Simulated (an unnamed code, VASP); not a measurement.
# Ge (Germanium) in two plane-wave programs, part 3 of 5

Aim: how closely do two programs agree when they are given the same cell, functional and k mesh? Of the first pair: The structure shown is the start of the unnamed-code relaxation below; VASP solves that cell, so the two are compared at the walk's first step.

VASP 6.6.1 and the unnamed code.

So far: Set-up; the unnamed code: relaxation, PBEsol; VASP: single point, PBEsol, start cell, pair 1.

### 3. VASP: single point, PBEsol, start cell, pair 1 (continued)

Level of this step: PBEsol; plane waves and PAW (Ge_d) (VASP).

Numbers of over 12 decimals in the logs are rounded to 6 here.

Parts of OUTCAR (step 3):

```text
ion  position               nearest neighbor table
   1  0.499  0.499  0.501-   2 2.42   2 2.42   2 2.46   2 2.46
   2  0.751  0.751  0.749-   1 2.42   1 2.42   1 2.46   1 2.46

  LATTYP: Found a body centered orthorhombic cell.
 ALAT       =     3.8928194061
 B/A-ratio  =     1.0314124010
 C/A-ratio  =     1.4687555223

 Subroutine GETGRP returns: Found  4 space group operations
 (whereof  2 operations were pure point group operations)

The static configuration has the point symmetry C_1h.
 The point group associated with its full space group is C_2h.

   k-points           NKPTS =   1728   k-points in BZ     NKDIM =   1728   number of bands    NBANDS=     20

   dimension x,y,z NGX =    28 NGY =   28 NGZ =   28
   dimension x,y,z NGXF=    56 NGYF=   56 NGZF=   56

   ENCUT  =  410.0 eV  30.13 Ry    5.49 a.u.   6.60  6.60  6.43*2*pi/ulx,y,z

   NELECT =      28.0000    total number of electrons

 k-points in reciprocal lattice and weights: Points of the shifted mesh
   0.04166667  0.04166667  0.04166667       0.001
   0.04166667  0.04166667  0.12500000       0.001
   0.04166667  0.04166667  0.20833333       0.001
   0.04166667  0.04166667  0.29166667       0.001
   0.04166667  0.04166667  0.37500000       0.001
   0.04166667  0.04166667  0.45833333       0.001
   0.04166667  0.04166667  0.54166667       0.001
   0.04166667  0.04166667  0.62500000       0.001
   0.04166667  0.04166667  0.70833333       0.001
[...]
0.95833333  0.95833333  0.87500000       0.001
   0.95833333  0.95833333  0.95833333       0.001

 average (electrostatic) potential at core
       1 -74.0437       2 -74.0437

 E-fermi :   4.9723

 k-point     1 :       0.0417    0.0417    0.0417
  band No.  band energies     occupation
    ...
     10     -19.5102      2.00000
     11      -7.8867      2.00000
     12       4.3235      2.00000
     13       4.8934      2.00000
     14       4.9281      1.99997
     15       5.6205      0.00000
     16       7.3804      0.00000
     17       7.7136      0.00000
     18       7.7661      0.00000
     19      11.3943      0.00000
    ...

 k-point     2 :       0.0417    0.0417    0.1250
  band No.  band energies     occupation
    ...
     10     -19.5083      2.00000
     11      -7.7658      2.00000
     12       3.2057      2.00000
     13       4.4091      2.00000
     14       4.8301      2.00000
     15       6.0430      0.00000
     16       7.5073      0.00000
     17       7.7575      0.00000
     18       8.6534      0.00000
     19      12.0585      0.00000
    ...

 k-point     3 :       0.0417    0.0417    0.2083
  band No.  band energies     occupation
    ...
     10     -19.5025      2.00000
     11      -7.4720      2.00000
     12       1.5937      2.00000
     13       3.9736      2.00000
     14       4.5126      2.00000
     15       5.9397      0.00000
     16       7.9676      0.00000
     17       8.2882      0.00000
     18       9.7359      0.00000
     19      12.8770      0.00000
    ...

  Total        0.5074922      0.5074922      0.0223882      0.6279104     -0.0017273     -0.0017273
  in kB       18.1968115     18.1968115      0.8027598     22.5145671     -0.0619353     -0.0619340
  external PRESSURE =      12.3987942 kB  Pullay stress =       0.0000000 kB

  energy-cutoff  :      410.00
  volume of cell :       44.68
      direct lattice vectors                 reciprocal lattice vectors
    -0.043233000  2.795873000  2.858800000    -0.176111776  0.176111776  0.174898559
     2.795873000 -0.043233000  2.858800000     0.176111776 -0.176111776  0.174898559
     2.752639000  2.752639000  0.000000000     0.181643870  0.181643870 -0.174898622

 POSITION                                       TOTAL-FORCE (eV/Angst)
 -----------------------------------------------------------------------------------
      2.75251      2.75251      2.85095         0.000357      0.000357     -0.092940
      4.12909      4.12909      4.29605        -0.000357     -0.000357      0.092940
 -----------------------------------------------------------------------------------
    total drift:                               -0.000000     -0.000000     -0.000000

  FREE ENERGIE OF THE ION-ELECTRON SYSTEM (eV)
  ---------------------------------------------------
  free  energy   TOTEN  =        -9.8573593947 eV

  energy  without entropy=       -9.8573593914  energy(sigma->0) =       -9.85735939

 total charge
# of ion       s       p       d       tot
------------------------------------------
    1        1.128   1.271  10.026  12.426
    2        1.128   1.271  10.026  12.426
--------------------------------------------------
tot          2.256   2.543  20.052  24.851

[... 3 further parts left out ...]
```

The gap is read on the k-mesh alone, so it is an upper bound where the band edges lie off the mesh. The PAW data sets were made with PBE, which is usual practice but a small mismatch for other functionals.

### 4. Differences

Known differences besides the potentials themselves: the cutoff is 420 eV in the unnamed code and 410 eV in VASP; the unnamed code makes its cores anew for this functional, VASP keeps those of its PBE data sets. Total energies have different zeros and are not compared.

Forces (eV/Å; atoms numbered as in POSCAR):

```csv
atom,"unnamed code x, y, z","VASP x, y, z"
Ge1,"0.000, 0.000, -0.095","0.000, 0.000, -0.093"
Ge2,"0.000, 0.000, 0.095","0.000, 0.000, 0.093"
```

The forces differ by 1.3 meV/Å r.m.s., which is 2.4 % of the r.m.s. force of 0.054 eV/Å (both taken over all components).

### 5. The unnamed code: relaxation, PBEsol

This run makes the geometry at which the two programs are then compared. The cell compared in this pair holds 44.86 Å³, against 44.68 Å³ for the pair before.

The structure compared here is the end of the unnamed-code relaxation.

This is the run of step 2 again, met here at its other cell.

Run times and hardware (PBEsol, Ge, 2 atoms, k-mesh 12×12×12), on shared hosts:

| program | run | cutoff | hardware | wall time |
| --- | --- | --- | --- | --- |
| VASP | SCF | 500 eV | 2 MPI ranks of Intel Xeon 6975P-C (Granite Rapids) | not given |
| VASP | SCF | 410 eV | 2 MPI ranks of Intel Xeon 6975P-C (Granite Rapids) | not given |
| unnamed code | cell relaxation | 420 eV | 4 threads of Arm Neoverse V2 | 15 s |

[end of part 3 of 5]

[Lines on the potential files, build, host, timing and source positions are cut from VASP's logs without a mark.]

[Logs are printed without paths, hosts, clocks, repeated set-up lines and the standing remarks that a program may print on its own settings, such as how far it seeks lower states.]

[Hosts, paths, dates, database ids (printed as entryN), source tags and the programs' standing remarks are cut or masked in the printed files.]

[VASP runs that did not converge can be left out without a line of their own.]
